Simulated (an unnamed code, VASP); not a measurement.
# Cross-check of MgCr2O4 between VASP and the unnamed code

One calculation is typed for both programs; each brings its own data sets and cutoff. How far apart do they land?

Main program and level: unnamed code; plane waves, with VASP 6.6.1 beside it; single point at PBE, DFT+U.

In doubt: warnings of the run leave room for a lower electronic state, so energies may not be the lowest and differences between runs may mislead.

## (1) The starting structure

It takes space group I4_1/amd (No. 141, tetragonal). Conventional cell: a = 5.892 Å, b = 5.892 Å, c = 8.317 Å, α = 90.00°, β = 90.00°, γ = 90.00°. Nearest to Mg lie 4 O at 1.93 Å. Nearest to Cr lie 6 O at 2.01 Å. O has 1 Mg at 1.93 Å and 3 Cr at 2.01 Å nearest. Farther neighbours and most contacts between anions are not listed.

## (2) the unnamed code: single point, PBE, DFT+U

The unnamed code runs on its default PAW (the set named soft_2) files.

With cell and atoms fixed, the geometry can't cause a difference; cores, projectors, grids and the points listed under the comparison can.

The input, input.yaml:

```yaml
crystal:
  lattice:
    - [-2.945995, 2.945995, 4.158385]
    - [2.945995, -2.945995, 4.158385]
    - [2.945995, 2.945995, -4.158385]
  atoms:
    - { symbol: Mg, position: [0.75, 0.25, 0.5] }
    - { symbol: Mg, position: [0.0, 0.0, 0.0] }
    - { symbol: Cr, position: [0.375, 0.625, 0.75], spin: 3.0 }
    - { symbol: Cr, position: [0.375, 0.125, 0.75], spin: 3.0 }
    - { symbol: Cr, position: [0.875, 0.625, 0.25], spin: 3.0 }
    - { symbol: Cr, position: [0.375, 0.625, 0.25], spin: -3.0 }
    - { symbol: O, position: [0.1348, 0.8665, 0.2683] }
    - { symbol: O, position: [0.6165, 0.8482, 0.2317] }
    - { symbol: O, position: [0.5982, 0.8665, 0.7317] }
    - { symbol: O, position: [0.6165, 0.3848, 0.7683] }
    - { symbol: O, position: [0.6152, 0.3835, 0.2317] }
    - { symbol: O, position: [0.1335, 0.8652, 0.7317] }
    - { symbol: O, position: [0.1518, 0.3835, 0.7683] }
    - { symbol: O, position: [0.1335, 0.4018, 0.2683] }
hamiltonian:
  xc: pbe
  pseudopotentials: { kind: paw }
  hubbard: { sites: [{ species: Cr, l: d, u_eff: 3.5 }] }
magnetization:
  spin_polarized: true
kpoints:
  mp_grid: { grid: [8, 8, 8] }
scf:
  occupations: { method: fermi_dirac, width: 0.1 }
  n_extra_bands: 15
output:
  forces: true
  stress: true
  eigenvalues: true
  write_density: true
  write_potential: true
  elf: true
  volumetric_format: npy
```

On the command line:

```
$ dft run input.yaml --threads 4 --pin off --max-ram 9216MiB --backend cpu --events-out ev --progress --plain --runs-dir out
```

Numbers of over 12 decimals in the logs are rounded to 6 here.

The program printed:

```text
Warning: the band count 77 (scf.n_extra_bands) hosts the net moment |M| = 6.0000 μB (N_el = 124) but caps the reachable moment at 2·n_bands − N_el = 30.0000 μB, below the 82 bands that the automatic rule leaves for it — a moment growing past the seed, or the majority channel's smearing tail, pins there with fewer empty majority states than that count leaves; raise or omit scf.n_extra_bands unless the cap is intended
Mg: projections on atomic orbitals take those of the free atom [He] 2s2 2p6 3s2, of charge +0.00 (hamiltonian.pseudopotentials.projection_atoms); the dataset's partial waves leave at most 2.0e-8 of an orbital's norm unspanned inside its sphere
Cr: projections on atomic orbitals take those of the free atom [Ne] 3s2 3p6 3d5 4s1, of charge +0.00 (hamiltonian.pseudopotentials.projection_atoms); the dataset's partial waves leave at most 7.0e-7 of an orbital's norm unspanned inside its sphere
O: projections on atomic orbitals take those of the free atom [He] 2s2 2p4, of charge +0.00 (hamiltonian.pseudopotentials.projection_atoms); the dataset's partial waves leave at most 1.9e-8 of an orbital's norm unspanned inside its sphere
scf.n_extra_bands = 15 over 62 filled bands (N_el = 124.0): the run solves 77 bands
Engine: dft, aarch64-unknown-linux-gnu
Pseudopotentials: kind: paw
Pseudopotential: Mg, paw, valence charge 10, recommended cutoff 420 eV (normal), Mg.paw
Pseudopotential: Cr, paw, valence charge 14, recommended cutoff 420 eV (normal), Cr.paw
Pseudopotential: O, paw, valence charge 6, recommended cutoff 420 eV (normal), O.paw
Functional definition: PBE
  parameter kappa = 0.804
  parameter beta = 0.066725
  exchange = pbe_x(kappa = kappa, mu = beta*pi^2/3)
  correlation = pbe_c(beta = beta)
Crystal: 14 atoms, lattice volume = 144.361 Å³
Basis set: ecut = 420 eV, 2741 PW (Γ), exchange–correlation on 80×80×80 points (8 copies of the dense FFT grid, shifted against one another)
Bands: 77, of which v1, the nominal top of the filled ones, is band 62 counted from 1 (61 counted from 0)
Symmetry: 4 space group operations
Space group: C2/m (ITA 12), of the structure as read, at distance tolerance 5.2e-5 Å
Magnetic group: BNS 12.58 (UNI 65), of the structure as read, at distance tolerance 5.2e-5 Å
k-points: 150 of 512
Non-local potential: Mg, projectors of the file, l = 0: 3, l = 1: 2, l = 2: 1
Non-local potential: Cr, projectors of the file, l = 0: 3, l = 1: 2, l = 2: 3, l = 3: 1
Non-local potential: O, projectors of the file, l = 0: 2, l = 1: 2, l = 2: 1
PAW form: soft (Blöchl's): semilocal exchange-correlation on the pseudo side does not see the compensation charge
PAW one-centre angular grid: Mg, 110 points (default); XC on 64 Gauss nodes
PAW one-centre angular grid: Cr, 590 points (default); XC on 64 Gauss nodes
PAW one-centre angular grid: O, 110 points (default); XC on 64 Gauss nodes
Initial density: superposition of atomic densities (chi_scale 0.1, normalization cell, long waves kept (reshape's long-wave potential 0.02 eV rms))
Starting moments: Σ|m| = 12 μB on 4 of 14 sites
Initial wavefunctions: pseudopotential atomic-orbital guess
Functional: x = pbe(κ = 0.804, μ = 0.219515), c = pbe(β = 0.066725)
SCF iter   1: F=—  HF=-21895.474537 eV  |F-HF|=—  |Δ(HF+E_count)|=         —  Δρ=4.36e-2 (↑4.36e-2 ↓4.13e-2)  dr2=3.87e0  dr2_m=1.08e0  M=6.000 μB ∫|m|=13.497 μB  β_m=1.00  ethr=3.10e-3  ⟨swp⟩=6.1  Hψ=89966  notcnv=0
preconditioner: auto → Resta (q_TF=auto, 2.660 Å⁻¹)  ε∞=7.6  [insulator: Δε(μ)=0.944 eV  Ē_g=10.522 eV  σ=0.100 eV  W_gap=0.98  n_scr=58 (ndim 8)  ℏωp=26.9 eV  f_vac=0.000  D(μ)=0.03/eV (n_scr^D=0)  ε∞_Penn≈7.6]
spin=Collinear: Resta preconditioning applied to the charge; magnetization (m = ρ↑ − ρ↓) channel mixes plain (no charge-response kernel on spin).
SCF iter   2: F=—  HF=-21898.658897 eV  |F-HF|=—  |Δ(HF+E_count)|=    3.18e0  Δρ=2.47e-2 (↑2.47e-2 ↓2.32e-2)  dr2=2.21e0  dr2_m=2.35e-2  M=6.000 μB ∫|m|=13.562 μB  β_m=0.30  ethr=3.10e-3  ⟨swp⟩=2.9  Hψ=45520  notcnv=0  defer=1106
SCF iter   3: F=—  HF=-21899.980769 eV  |F-HF|=—  |Δ(HF+E_count)|=    1.32e0  Δρ=1.27e-2 (↑1.23e-2 ↓1.27e-2)  dr2=5.87e-1  dr2_m=8.41e-3  M=6.000 μB ∫|m|=13.531 μB  β_m=1.00  ethr=1.78e-3  ⟨swp⟩=2.7  Hψ=44892  notcnv=0  defer=1099
SCF iter   4: F=—  HF=-21900.551200 eV  |F-HF|=—  |Δ(HF+E_count)|=   5.70e-1  Δρ=6.91e-3 (↑6.91e-3 ↓6.84e-3)  dr2=1.49e-1  dr2_m=8.76e-3  M=6.000 μB ∫|m|=13.297 μB  β_m=0.30  ethr=4.74e-4  ⟨swp⟩=2.0  Hψ=30109  notcnv=0  defer=1275
SCF iter   5: F=—  HF=-21900.944766 eV  |F-HF|=—  |Δ(HF+E_count)|=   3.94e-1  Δρ=5.97e-3 (↑5.97e-3 ↓4.19e-3)  dr2=6.50e-2  dr2_m=1.51e-2  M=6.000 μB ∫|m|=13.132 μB  β_m=0.30  ethr=1.21e-4  ⟨swp⟩=2.1  Hψ=33718  notcnv=0  defer=1275
SCF iter   6: F=—  HF=-21901.165699 eV  |F-HF|=—  |Δ(HF+E_count)|=   2.21e-1  Δρ=4.57e-3 (↑4.57e-3 ↓3.11e-3)  dr2=2.22e-2  dr2_m=1.30e-2  M=6.000 μB ∫|m|=13.035 μB  β_m=0.30  ethr=5.24e-5  ⟨swp⟩=2.1  Hψ=29922  notcnv=0  defer=1275
SCF iter   7: F=—  HF=-21901.293064 eV  |F-HF|=—  |Δ(HF+E_count)|=   1.27e-1  Δρ=2.99e-3 (↑2.43e-3 ↓2.99e-3)  dr2=2.79e-3  dr2_m=8.81e-3  M=6.000 μB ∫|m|=12.969 μB  β_m=0.30  ethr=1.79e-5  ⟨swp⟩=2.1  Hψ=46328  notcnv=0  defer=1300
[...]
SCF iter  14: F=—  HF=-21901.445424 eV  |F-HF|=—  |Δ(HF+E_count)|=   3.20e-3  Δρ=1.97e-3 (↑1.97e-3 ↓1.06e-3)  dr2=5.31e-3  dr2_m=2.27e-3  M=6.000 μB ∫|m|=12.642 μB  β_m=0.30  ethr=5.76e-7  ⟨swp⟩=1.6  Hψ=24191  notcnv=0  defer=1277
Mixer restart at iter 14: flushing history
spin-set hold released at iteration 14 (site moments contracting): the magnetisation degrees of freedom join the quasi-Newton model from the next iteration; the mixer history was flushed
SCF iter  15: F=—  HF=-21901.446370 eV  |F-HF|=—  |Δ(HF+E_count)|=   9.46e-4  Δρ=1.18e-3 (↑1.18e-3 ↓8.90e-4)  dr2=7.76e-4  dr2_m=1.34e-3  M=6.000 μB ∫|m|=12.628 μB  β_m=0.51  ethr=5.76e-7  ⟨swp⟩=2.0  Hψ=38675  notcnv=0  defer=1275
SCF iter  16: F=—  HF=-21901.448443 eV  |F-HF|=—  |Δ(HF+E_count)|=   2.07e-3  Δρ=7.77e-4 (↑7.77e-4 ↓5.04e-4)  dr2=4.68e-4  dr2_m=4.87e-4  M=6.000 μB ∫|m|=12.589 μB  β_m=0.62  ethr=5.76e-7  ⟨swp⟩=2.0  Hψ=31814  notcnv=0  defer=1276
SCF iter  17: F=—  HF=-21901.449030 eV  |F-HF|=—  |Δ(HF+E_count)|=   5.87e-4  Δρ=1.28e-4 (↑7.03e-5 ↓1.28e-4)  dr2=2.29e-5  dr2_m=8.55e-6  M=6.000 μB ∫|m|=12.552 μB  β_m=0.81  ethr=3.78e-7  ⟨swp⟩=2.3  Hψ=36723  notcnv=0  defer=1280
SCF iter  18: F=—  HF=-21901.449043 eV  |F-HF|=—  |Δ(HF+E_count)|=   1.27e-5  Δρ=3.63e-5 (↑2.33e-5 ↓3.63e-5)  dr2=3.79e-6  dr2_m=2.13e-7  M=6.000 μB ∫|m|=12.550 μB  β_m=0.69  ethr=1.85e-8  ⟨swp⟩=2.0  Hψ=40844  notcnv=0  defer=1296
SCF iter  19: F=—  HF=-21901.449042 eV  |F-HF|=—  |Δ(HF+E_count)|=   7.46e-7  Δρ=1.41e-5 (↑1.41e-5 ↓8.69e-6)  dr2=2.49e-7  dr2_m=9.54e-8  M=6.000 μB ∫|m|=12.549 μB  β_m=0.79  ethr=3.06e-9  ⟨swp⟩=2.0  Hψ=39380  notcnv=0  defer=1295
SCF iter  20: F=-21901.449042 eV  HF=-21901.449042 eV  |F-HF|=3.42e-10  |Δ(HF+E_count)|=   1.11e-7  Δρ=5.99e-6 (↑5.99e-6 ↓2.77e-6)  dr2=4.12e-8  dr2_m=1.68e-8  M=6.000 μB ∫|m|=12.549 μB  ethr=8.06e-11  ⟨swp⟩=13.9  Hψ=140952  notcnv=0
SCF 1 converged in 20 iterations: F = -21901.449042 eV  dr2 = 4.12e-8
  greatest PAW one-centre occupation: 1.000 electrons in one spin orbital (limit 2), on the Mg atom at site 1 (counted from 0), in its partial waves of l = 0
WARN: an SCF from antiferromagnetic starting moments (0.00, 0.00, 3.00, -3.00, 3.00, -3.00, 0.00, 0.00, 0.00, 0.00, 0.00, 0.00, 0.00, 0.00 Bohr magnetons, atom by atom) was not made, by what the run has read of turns of its moments that order reads lower: the deck asks for what bars it, or types moments that do (magnetization.spin_polarized, in the input reference, names some of the keys), or the run goes by scf.lower_state_search: light, the default, which as a rule tries one only behind a close that has lost an order of both signs, or on which an open d or half-filled 4f shell of a PAW file has lost a moment that was set nearer to Hund's than to what is left; [rest of the remark cut]
SCF converged after 20 iterations
Magnetization: 6.0000 μB (65.0000 up, 59.0000 down)
Absolute magnetization: 12.5739 μB (∫|ρ↑−ρ↓|, with the PAW one-centre terms)
Spin contamination: 3.0495 ħ² per cell (⟨S²⟩ above its minimum at these occupations)
Per-site moments (μB) at R_I (Å): [(0.00207694, 0.796855), (0.00207694, 0.796855), (2.484204, 0.828953), (2.484229, 0.828953), (2.484204, 0.828953), (-2.447089, 0.828953), (-0.00924325, 0.796855), (-0.00889524, 0.796855), (-0.00924325, 0.796855), (-0.022272, 0.796855), (-0.00924325, 0.796855), (-0.022272, 0.796855), (-0.00924325, 0.796855), (-0.00889524, 0.796855)]
Free energy (F): -21901.449042 eV
Harris-Foulkes:  -21901.449042 eV  (|F-HF|=3.42e-10)
Internal energy: -21901.449042 eV  (E = F + TS)
E sigma→0 (E₀):  -21901.449042 eV
Entropy (-TS):   -0.000000 eV (-0.000 meV/atom)
Fermi energy:    11.175659 eV
--- Per-component energies (eV) ---
  E_band       = -1595.695104
  E_kinetic    = 2924.336157
  E_local      = -12156.786352  (includes V_loc(G=0)·N_el)
  E_nonlocal   = 896.015263
  E_hartree    = 4794.896714
  E_xc         = -1207.534884
  E_vxc        = -1541.196088  (∫ρ·V_xc dr)
  E_hubbard    = 7.383143  (on-site DFT+U / exact-exchange correction)
  E_vhub       = -15.552876  (the Hubbard potential's part of the band-sum identity)
  E_paw        = -6630.496359  (= ΣΔE_a)
  E_vpaw       = -1292.336834  (= ΣTr[D̂ρ^β])
  E_aug_tail   = 0.020943  (compensation charges beyond the density's cutoff)
  E_ewald      = -10529.283667
  E_smearing   = -0.000000  (= −TS)
  E_closure    = 0.000000  (closes the sum)
  Σ components = -21901.449042   (vs F -21901.449042, Δ=0.00e0)
--- Forces (eV/Å), atoms counted from 1 ---
  atom   1  Mg    -0.01349997     0.00000000     0.00946156
  atom   2  Mg     0.01349997     0.00000000    -0.00946156
  atom   3  Cr    -0.00000000     0.00000000     0.00000000
  atom   4  Cr     0.00000000     0.00000000     0.00000000
  atom   5  Cr     0.00000000    -0.00000000     0.00000000
  atom   6  Cr     0.00000000     0.00000000     0.00000000
  atom   7  O      0.03415497     0.43898096    -0.36002182
  atom   8  O     -0.47230444     0.00000000    -0.31195591
  atom   9  O      0.03415497    -0.43898096    -0.36002182
  atom  10  O      0.57869740     0.00000000    -0.43530876
  atom  11  O     -0.03415497    -0.43898096     0.36002182
  atom  12  O     -0.57869740     0.00000000     0.43530876
  atom  13  O     -0.03415497     0.43898096     0.36002182
  atom  14  O      0.47230444     0.00000000     0.31195591
  max |Σ_I F_I| component: 0.00e0 eV/Å
--- Stress (GPa, compression-positive) ---
        5.985059       0.000000       1.083774
        0.000000       7.491091       0.000000
        1.083777       0.000000       6.526701
  P = ⅓ Tr σ = 6.6676 GPa (66.676 kbar)
--- Band table (eV; the first three rows and the last of 300) ---
  k-point 0 ↑: bands = [... 58 lower, 8.5245, 8.5271, 8.5473, 8.5842, 8.9782, 8.9884, 9.1154, 13.4667, ... 11 higher]
  k-point 1 ↑: bands = [... 58 lower, 8.5667, 8.6320, 8.7030, 8.7163, 9.0069, 9.0304, 9.2064, 13.4041, ... 11 higher]
  k-point 2 ↑: bands = [... 58 lower, 8.6215, 8.7845, 8.8093, 8.9327, 9.0865, 9.1442, 9.4218, 13.0892, ... 11 higher]
  k-point 149 ↓: bands = [... 58 lower, 9.2127, 12.6941, 13.6165, 13.6797, 14.1581, 14.2700, 14.3372, 14.3977, ... 11 higher]
Occupation matrices written to <dir>
```

Run time: 2 min. Hardware: 4 threads of Arm Neoverse V2, shared host; peak memory 2.9 GiB; 7.7 min of CPU time.

The run ends at a pressure of 6.67 GPa, with forces up to 0.72 eV/Å.

(Continued in part 2 of 2.)

[Lines on the potential files, build, host, timing and source positions are cut from VASP's logs without a mark.]

[Logs are printed without paths, hosts, clocks, repeated set-up lines and the standing remarks that a program may print on its own settings, such as how far it seeks lower states.]

[Hosts, paths, dates, database ids (printed as entryN), source tags and the programs' standing remarks are cut or masked in the printed files.]
